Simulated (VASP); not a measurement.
# DyAg (Pm-3m) in VASP: a series of runs

The runs below take DyAg through single point, with PBEsol.

Everything below comes from runs of VASP 6.6.1. Logs are shortened: lines on timing, memory, paths and dates and some standing lists are left out, and cuts for length are marked.

**1. The cell of the first run**

Symmetry: Pm-3m, No. 221, cubic system. The conventional cell has a = 3.574 Å, b = 3.574 Å, c = 3.574 Å, α = 90.00°, β = 90.00°, γ = 90.00°. Dy (site symmetry m-3m) has 8 Ag at 3.10 Å and 6 Dy at 3.57 Å within 4.1 Å. Ag (site symmetry m-3m) has 8 Dy at 3.10 Å and 6 Ag at 3.57 Å within 4.1 Å.

**2. Single point, PBEsol, collinear spin, ferromagnetic start**

INCAR reads:

```
SYSTEM = DyAg
ALGO = Normal
EDIFF = 1E-6
ENCUT = 520
GGA = PS
ISIF = 2
ISMEAR = -1
ISPIN = 2
LASPH = .True.
LCHARG = .False.
LMAXMIX = 6
LORBIT = 11
LREAL = .False.
LWAVE = .False.
MAGMOM = 3.5 0
NBANDS = 26
NELM = 150
PREC = Accurate
SIGMA = 0.1
```

KPOINTS reads:

```
k-points
0
Gamma
  6 6 6
  0 0 0
```

POSCAR reads:

```
DyAg
1.0
    3.5740345381      0.0000000000      0.0000000000
    0.0000000000      3.5740345381      0.0000000000
    0.0000000000      0.0000000000      3.5740345381
Dy Ag
1 1
Direct
    0.5000000000      0.5000000000      0.5000000000
    0.0000000000      0.0000000000      0.0000000000
```

Potentials or basis: VASP PAW PBE potentials, release 64 (Dy, Ag).

Launch:

```sh
$ cat potpaw_PBE.64/Dy/POTCAR potpaw_PBE.64/Ag/POTCAR > POTCAR
$ mpirun -np 1 vasp_std > vasp.out
```

OUTCAR:

```text
SYSTEM = DyAg
   EDIFF = 1E-6
   ENCUT = 520
   GGA = PS
   ISIF = 2
   ISMEAR = -1
   ISPIN = 2
   LASPH = .True.
   LORBIT = 11
   LREAL = .False.
   NELM = 150
   PREC = Accurate

 ion  position               nearest neighbor table
   1  0.500  0.500  0.500-   2 3.10   2 3.10   2 3.10   2 3.10   2 3.10   2 3.10   2 3.10   2 3.10

   2  0.000  0.000  0.000-   1 3.10   1 3.10   1 3.10   1 3.10   1 3.10   1 3.10   1 3.10   1 3.10

  LATTYP: Found a simple cubic cell.
 ALAT       =     3.5740345381

  Lattice vectors:

 A1 = (   3.5740345381,   0.0000000000,   0.0000000000)
 A2 = (   0.0000000000,   3.5740345381,   0.0000000000)
 A3 = (   0.0000000000,   0.0000000000,   3.5740345381)

Analysis of symmetry for initial positions (statically):
=====================================================================
 Subroutine PRICEL returns:
 Original cell was already a primitive cell.

 Routine SETGRP: Setting up the symmetry group for a
 simple cubic supercell.

 Subroutine GETGRP returns: Found 48 space group operations
 (whereof 48 operations were pure point group operations)
 out of a pool of 48 trial point group operations.

The static configuration has the point symmetry O_h .

Analysis of symmetry for dynamics (positions and initial velocities):
=====================================================================
 Subroutine PRICEL returns:
 Original cell was already a primitive cell.

 Routine SETGRP: Setting up the symmetry group for a
 simple cubic supercell.

 Subroutine GETGRP returns: Found 48 space group operations
 (whereof 48 operations were pure point group operations)
 out of a pool of 48 trial point group operations.

The dynamic configuration has the point symmetry O_h .

Analysis of structural, dynamic, and magnetic symmetry:
=====================================================================
 Subroutine PRICEL returns:
 Original cell was already a primitive cell.

 Routine SETGRP: Setting up the symmetry group for a
 simple cubic supercell.

 Subroutine GETGRP returns: Found 48 space group operations
 (whereof 48 operations were pure point group operations)
 out of a pool of 48 trial point group operations.

The overall configuration has the point symmetry O_h .

 Subroutine INISYM returns: Found 48 space group operations
 (whereof 48 operations are pure point group operations),
 and found     1 'primitive' translations

----------------------------------------------------------------------------------------

                                     Primitive cell

  volume of cell :      45.6537

  direct lattice vectors                    reciprocal lattice vectors
     3.574034538  0.000000000  0.000000000     0.279795841  0.000000000  0.000000000
     0.000000000  3.574034538  0.000000000     0.000000000  0.279795841  0.000000000
     0.000000000  0.000000000  3.574034538     0.000000000  0.000000000  0.279795841

  length of vectors
     3.574034538  3.574034538  3.574034538     0.279795841  0.279795841  0.279795841

  position of ions in fractional coordinates (direct lattice)
     0.500000000  0.500000000  0.500000000
     0.000000000  0.000000000  0.000000000

  ion indices of the primitive-cell ions
   primitive index   ion index
                 1           1
                 2           2

----------------------------------------------------------------------------------------

 KPOINTS: k-points

Automatic generation of k-mesh.
 Grid dimensions read from file:
 generate k-points for:    6    6    6

 Generating k-lattice:

  Cartesian coordinates                     Fractional coordinates (reciprocal lattice)
     0.046632640  0.000000000  0.000000000     0.166666667  0.000000000  0.000000000
     0.000000000  0.046632640  0.000000000     0.000000000  0.166666667  0.000000000
     0.000000000  0.000000000  0.046632640     0.000000000  0.000000000  0.166666667

  Length of vectors
     0.046632640  0.046632640  0.046632640

  Shift w.r.t. Gamma in fractional coordinates (k-lattice)
     0.000000000  0.000000000  0.000000000

 Subroutine IBZKPT returns following result:
 ===========================================

 Found     20 irreducible k-points:

 Following reciprocal coordinates:
            Coordinates               Weight
  0.000000  0.000000  0.000000      1.000000
  0.166667  0.000000  0.000000      6.000000
  0.333333  0.000000  0.000000      6.000000
  0.500000  0.000000  0.000000      3.000000
  0.166667  0.166667  0.000000     12.000000
  0.333333  0.166667  0.000000     24.000000
[... 12 lines left out ...]
  0.500000  0.500000  0.333333      6.000000
  0.500000  0.500000  0.500000      1.000000
   k-points           NKPTS =     20   k-points in BZ     NKDIM =     20   number of bands    NBANDS=     26
   number of dos      NEDOS =    301   number of ions     NIONS =      2
   total plane-waves  NPLWV =  21952
   dimension x,y,z NGX =    28 NGY =   28 NGZ =   28
   dimension x,y,z NGXF=    56 NGYF=   56 NGZF=   56
   ions per type =               1   1
   NGX,Y,Z   is equivalent  to a cutoff of  13.02, 13.02, 13.02 a.u.
   NGXF,Y,Z  is equivalent  to a cutoff of  26.05, 26.05, 26.05 a.u.
 SYSTEM =  DyAg
   PREC   = accura    normal or accurate (medium, high low for compatibility)
   ISTART =      0    job   : 0-new  1-cont  2-samecut
   ICHARG =      2    charge: 1-file 2-atom 10-const
   ISPIN  =      2    spin polarized calculation?
   LNONCOLLINEAR =      F non collinear calculations
   LSORBIT =      F    spin-orbit coupling
   LASPH  =      T    aspherical Exc in radial PAW
   ENCUT  =  520.0 eV  38.22 Ry    6.18 a.u.   6.65  6.65  6.65*2*pi/ulx,y,z
   NELM   =    150;   NELMIN=  2; NELMDL= -5     # of ELM steps
   EDIFF  = 0.1E-05   stopping-criterion for ELM
   LREAL  =      F    real-space projection
   EDIFFG = 0.1E-04   stopping-criterion for IOM
   NSW    =      0    number of steps for IOM
   IBRION =     -1    ionic relax: 0-MD 1-quasi-New 2-CG
   NFREE  =      0    steps in history (QN), initial steepest desc. (CG)
   ISIF   =      2    stress and relaxation
   ISYM   =      2    0-nonsym 1-usesym 2-fastsym
   POTIM  = 0.5000    time-step for ionic-motion
   TEBEG  =    0.0;   TEEND  =   0.0 temperature during run
   PSTRESS=    0.0 pullay stress
   NELECT =      31.0000    total number of electrons
   NUPDOWN=      -1.0000    fix difference up-down
   EMIN   =  10.00;   EMAX   =-10.00  energy-range for DOS
   EFERMI =   0.00;   METHOD = LEGACY
   ISMEAR =    -1;   SIGMA  =   0.10  broadening in eV -4-tet -1-fermi 0-gaus
   EFERMI_NEDOS =   21; number of points for ismear=-14 and -15
   IALGO  =     38    algorithm
   IMIX   =      4    mixing-type and parameters
     AMIX     =   0.40;   BMIX     =  1.00
     AMIX_MAG =   1.60;   BMIX_MAG =  1.00
  volume/ion in A,a.u.               =      22.83       154.04
  Fermi-wavevector in a.u.,A,eV,Ry     =   1.438920  2.719165 28.170737  2.070491
  Thomas-Fermi vector in A             =   2.557833
   LORBIT       =     11    0 simple, 1 ext, 2 COOP (PROOUT), +10 PAW based schemes
   GGA     = PS    functional components
   LHFCALC =     F    Hartree Fock is set to
   AEXX    =    0.0000 exact exchange contribution
   IVDW    =     0    specifies the selected vdW correction
   LEPSILON=     F    determine dielectric tensor
   LRPA    =     F    only Hartree local field effects (RPA)
 spin polarized calculation
  energy-cutoff  :      520.00
  volume of cell :       45.65
 maximum number of plane-waves:      1253
 NGX is ok and might be reduce to    28
   NGX = 13   NGY = 13   NGZ = 13

 number of electron      30.9999980 magnetization       4.7918609

 Free energy of the ion-electron system (eV)
  ---------------------------------------------------
  ext. energy  EPLUGINS =         0.00000000
  ---------------------------------------------------
  free energy    TOTEN  =       -12.10625301 eV

  energy without entropy =      -11.82411854  energy(sigma->0) =      -11.96518577

 E-fermi :   5.1955     XC(G=0): -11.3796

 val. band max:        5.1954282158   @ k =   0.3333   0.1667   0.0000
 cond. band min:       5.2012083319   @ k =   0.3333   0.1667   0.1667
 fundamental gap:      0.0057801161
 Fermi energy:         5.1954670979

 spin component 1

 k-point     1 :       0.0000    0.0000    0.0000
  band No.  band energies     occupation
      1     -41.9205      1.00000
      2     -17.5975      1.00000
      3     -17.5975      1.00000
      4     -17.5975      1.00000
      5      -1.3611      1.00000
      6      -0.4053      1.00000
[... 18 lines left out ...]
     25      11.5368      0.00000
     26      16.6731      0.00000

 k-point     2 :       0.1667    0.0000    0.0000
  band No.  band energies     occupation
      1     -41.9160      1.00000
      2     -17.6964      1.00000
      3     -17.5907      1.00000
      4     -17.5907      1.00000
      5      -0.9034      1.00000
      6      -0.3475      1.00000
[... 18 lines left out ...]
     25      13.3746      0.00000
     26      17.2255      0.00000

 k-point     3 :       0.3333    0.0000    0.0000
  band No.  band energies     occupation
      1     -41.9069      1.00000
      2     -17.8874      1.00000
      3     -17.5768      1.00000
      4     -17.5768      1.00000
      5      -0.2286      1.00000
      6      -0.0306      1.00000
[... 456 lines left out ...]
 k-point    19 :       0.5000    0.5000    0.3333
  band No.  band energies     occupation
      1     -41.8724      1.00000
      2     -17.8912      1.00000
      3     -17.8912      1.00000
      4     -17.7973      1.00000
      5      -0.0255      1.00000
      6       0.0874      1.00000
[... 18 lines left out ...]
     25      13.0902      0.00000
     26      16.8577      0.00000

 k-point    20 :       0.5000    0.5000    0.5000
  band No.  band energies     occupation
      1     -41.8681      1.00000
      2     -17.8825      1.00000
      3     -17.8825      1.00000
      4     -17.8825      1.00000
      5       0.0968      1.00000
      6       0.0968      1.00000
[... 18 lines left out ...]
     25      12.0220      0.00000
     26      14.1770      0.00000
 Fermi energy:         5.1954670979

 spin component 2

 k-point     1 :       0.0000    0.0000    0.0000
  band No.  band energies     occupation
      1     -39.8732      1.00000
      2     -16.1134      1.00000
      3     -16.1134      1.00000
      4     -16.1134      1.00000
      5      -1.1686      1.00000
      6      -0.3589      1.00000
[... 18 lines left out ...]
     25      11.8340      0.00000
     26      17.0978      0.00000

 k-point     2 :       0.1667    0.0000    0.0000
  band No.  band energies     occupation
      1     -39.8678      1.00000
      2     -16.2299      1.00000
      3     -16.1055      1.00000
      4     -16.1055      1.00000
      5      -0.7001      1.00000
      6      -0.2954      1.00000
[... 18 lines left out ...]
     25      13.8013      0.00000
     26      17.4938      0.00000

 k-point     3 :       0.3333    0.0000    0.0000
  band No.  band energies     occupation
      1     -39.8571      1.00000
      2     -16.4535      1.00000
      3     -16.0895      1.00000
      4     -16.0895      1.00000
      5      -0.1621      1.00000
      6       0.0624      1.00000
[... 456 lines left out ...]
 k-point    19 :       0.5000    0.5000    0.3333
  band No.  band energies     occupation
      1     -39.8164      1.00000
      2     -16.4528      1.00000
      3     -16.4528      1.00000
      4     -16.3442      1.00000
      5       0.0278      1.00000
      6       0.1318      1.00000
[... 18 lines left out ...]
     25      13.8143      0.00000
     26      17.3748      0.00000

 k-point    20 :       0.5000    0.5000    0.5000
  band No.  band energies     occupation
      1     -39.8114      1.00000
      2     -16.4426      1.00000
      3     -16.4426      1.00000
      4     -16.4426      1.00000
      5       0.1475      1.00000
      6       0.1475      1.00000
[... 18 lines left out ...]
     25      12.6266      0.00000
     26      14.8666      0.00000

------------------------ aborting loop because EDIFF is reached ----------------------------------------

  FORCE on cell =-STRESS in cart. coord.  units (eV):
  Direction    XX          YY          ZZ          XY          YZ          ZX
  --------------------------------------------------------------------------------------
  -------------------------------------------------------------------------------------
  Total        0.4765593      0.4765593      0.4765593     -0.0000000      0.0000000     -0.0000000
  in kB       16.7244275     16.7244275     16.7244275     -0.0000000      0.0000000     -0.0000000
  external PRESSURE =      16.7244275 kB  Pullay stress =       0.0000000 kB

 VOLUME and BASIS-vectors are now :
 -----------------------------------------------------------------------------
  energy-cutoff  :      520.00
  volume of cell :       45.65
      direct lattice vectors                 reciprocal lattice vectors
     3.574034538  0.000000000  0.000000000     0.279795841  0.000000000  0.000000000
     0.000000000  3.574034538  0.000000000     0.000000000  0.279795841  0.000000000
     0.000000000  0.000000000  3.574034538     0.000000000  0.000000000  0.279795841

 POSITION                                       TOTAL-FORCE (eV/Angst)
 -----------------------------------------------------------------------------------
      1.78702      1.78702      1.78702         0.000000      0.000000      0.000000
      0.00000      0.00000      0.00000         0.000000      0.000000      0.000000
 -----------------------------------------------------------------------------------
    total drift:                                0.000000      0.000000      0.000000

  FREE ENERGIE OF THE ION-ELECTRON SYSTEM (eV)
  ---------------------------------------------------
  free  energy   TOTEN  =       -12.1062530079 eV

  energy  without entropy=      -11.8241185417  energy(sigma->0) =      -11.96518577

 total charge

# of ion       s       p       d       f       tot
--------------------------------------------------
    1        2.138   5.832   0.487   9.276  17.734
    2        0.586   0.311   9.046   0.000   9.943
--------------------------------------------------
tot          2.724   6.144   9.533   9.276  27.677

 magnetization (x)

# of ion       s       p       d       f       tot
--------------------------------------------------
    1        0.012  -0.046   0.056   4.589   4.612
    2       -0.003   0.011   0.011   0.000   0.020
--------------------------------------------------
tot          0.010  -0.034   0.068   4.589   4.632
```

It took 52 s on 1 thread of Intel Xeon Platinum 8488C (Sapphire Rapids), shared host; peak memory 0.2 GiB.

What came out:

```yaml
Free_energy: -12.1063 eV
Pressure: 1.7 GPa
Net_moment: 4.79 μB per cell
Site_moments: Dy +4.61; Ag +0.02 μB
Valence_electrons_inside_the_program's_atomic_spheres: Dy 17.73; Ag 9.94
```

Caveat: the magnetic or orbital state may not be the lowest; the PAW data sets were made with another functional, which shifts forces and pressure a little; spin-orbit coupling is left out, which moves the levels of the heavy elements; without U or exact exchange the f levels are misplaced, which can shift volumes. The state reached can hang on the start; a lower one may exist.

**3. Single point, PBEsol, collinear spin, ferromagnetic start**

This run uses another cell than the first one, of 23.78 Å³/atom, 1.042 times its volume.

INCAR reads:

```
ALGO     = Normal         # electronic algorithm
EDIFF    = 1E-6           # SCF threshold, eV
ENCUT    = 520            # plane-wave cutoff, eV
GGA      = PS             # functional
ISIF     = 2              # what is computed and relaxed
ISMEAR   = -1             # smearing method
ISPIN    = 2              # spin polarisation
LASPH    = T              # aspherical terms in the spheres
LCHARG   = F              # write CHGCAR
LMAXMIX  = 6              # l up to which the mixer works
LORBIT   = 11             # projections on sites
LREAL    = F              # projectors in reciprocal space
LWAVE    = F              # write WAVECAR
MAGMOM   = 3.5 0          # initial moments
NBANDS   = 26             # bands
NELM     = 150            # most SCF steps
PREC     = Accurate       # precision mode
SIGMA    = 0.1            # smearing width, eV
```

KPOINTS reads:

```
k-points
0
Gamma
  6 6 6
```

POSCAR reads:

```
DyAg
1.0
    3.6230000000      0.0000000000      0.0000000000
    0.0000000000      3.6230000000      0.0000000000
    0.0000000000      0.0000000000      3.6230000000
Dy Ag
1 1
Direct
    0.5000000000      0.5000000000      0.5000000000
    0.0000000000      0.0000000000      0.0000000000
```

Potentials or basis: VASP PAW PBE potentials, release 64 (Dy, Ag).

Launch:

```sh
$ cat potpaw_PBE.64/Dy/POTCAR potpaw_PBE.64/Ag/POTCAR > POTCAR
$ mpirun -np 1 vasp_std > vasp.out
```

Wall time 54 s (1 thread of Intel Xeon Platinum 8488C (Sapphire Rapids), shared host); peak memory 0.21 GiB.

The run converged. Its results:

```
Free energy                                           : -12.1102 eV
Pressure                                              : -1.0 GPa
Net moment                                            : 4.78 μB per cell
Site moments                                          : Dy +4.60; Ag +0.02 μB
Valence electrons inside the program's atomic spheres : Dy 17.71; Ag 9.91
```

Levels at points of the mesh, in eV from the Fermi level:
Spin up:
```tsv
k point	band 14	band 15	band 16	band 17	band 18	band 19	band 20	band 21	band 22	band 23
(0.00, 0.00, 0.00)	-3.19	-3.19	-3.19	-2.77	0.85	0.85	5.06	5.06	5.06	6.13
(0.50, 0.00, 0.00)	-3.12	-3.10	-3.10	-2.70	-2.18	0.48	1.95	1.95	4.79	6.15
(0.50, 0.50, 0.00)	-3.22	-3.13	-2.81	-2.19	0.73	0.73	1.12	3.88	3.88	6.20
(0.50, 0.50, 0.50)	-3.20	-3.20	-2.91	-1.27	-1.27	-1.27	2.37	6.37	6.37	6.52
```
Spin down:
| k point | band 10 | band 11 | band 12 | band 13 | band 14 | band 15 | band 16 | band 17 |
| --- | --- | --- | --- | --- | --- | --- | --- | --- |
| (0.00, 0.00, 0.00) | -4.63 | -0.17 | -0.01 | -0.01 | -0.01 | 0.52 | 0.52 | 0.52 |
| (0.50, 0.00, 0.00) | -2.85 | -2.15 | -0.14 | -0.01 | 0.10 | 0.10 | 0.53 | 0.60 |
| (0.50, 0.50, 0.00) | -2.05 | -0.25 | -0.05 | -0.05 | 0.10 | 0.28 | 0.28 | 0.64 |
| (0.50, 0.50, 0.50) | -1.02 | -1.02 | -1.02 | -0.53 | -0.02 | -0.02 | -0.02 | 0.62 |

Caveat: the magnetic or orbital state may not be the lowest; the PAW data sets were made with another functional, which shifts forces and pressure a little; spin-orbit coupling is left out, which moves the levels of the heavy elements; without U or exact exchange the f levels are misplaced, which can shift volumes. The state reached can hang on the start; a lower one may exist.

(Part 1 of 2 ends here.)
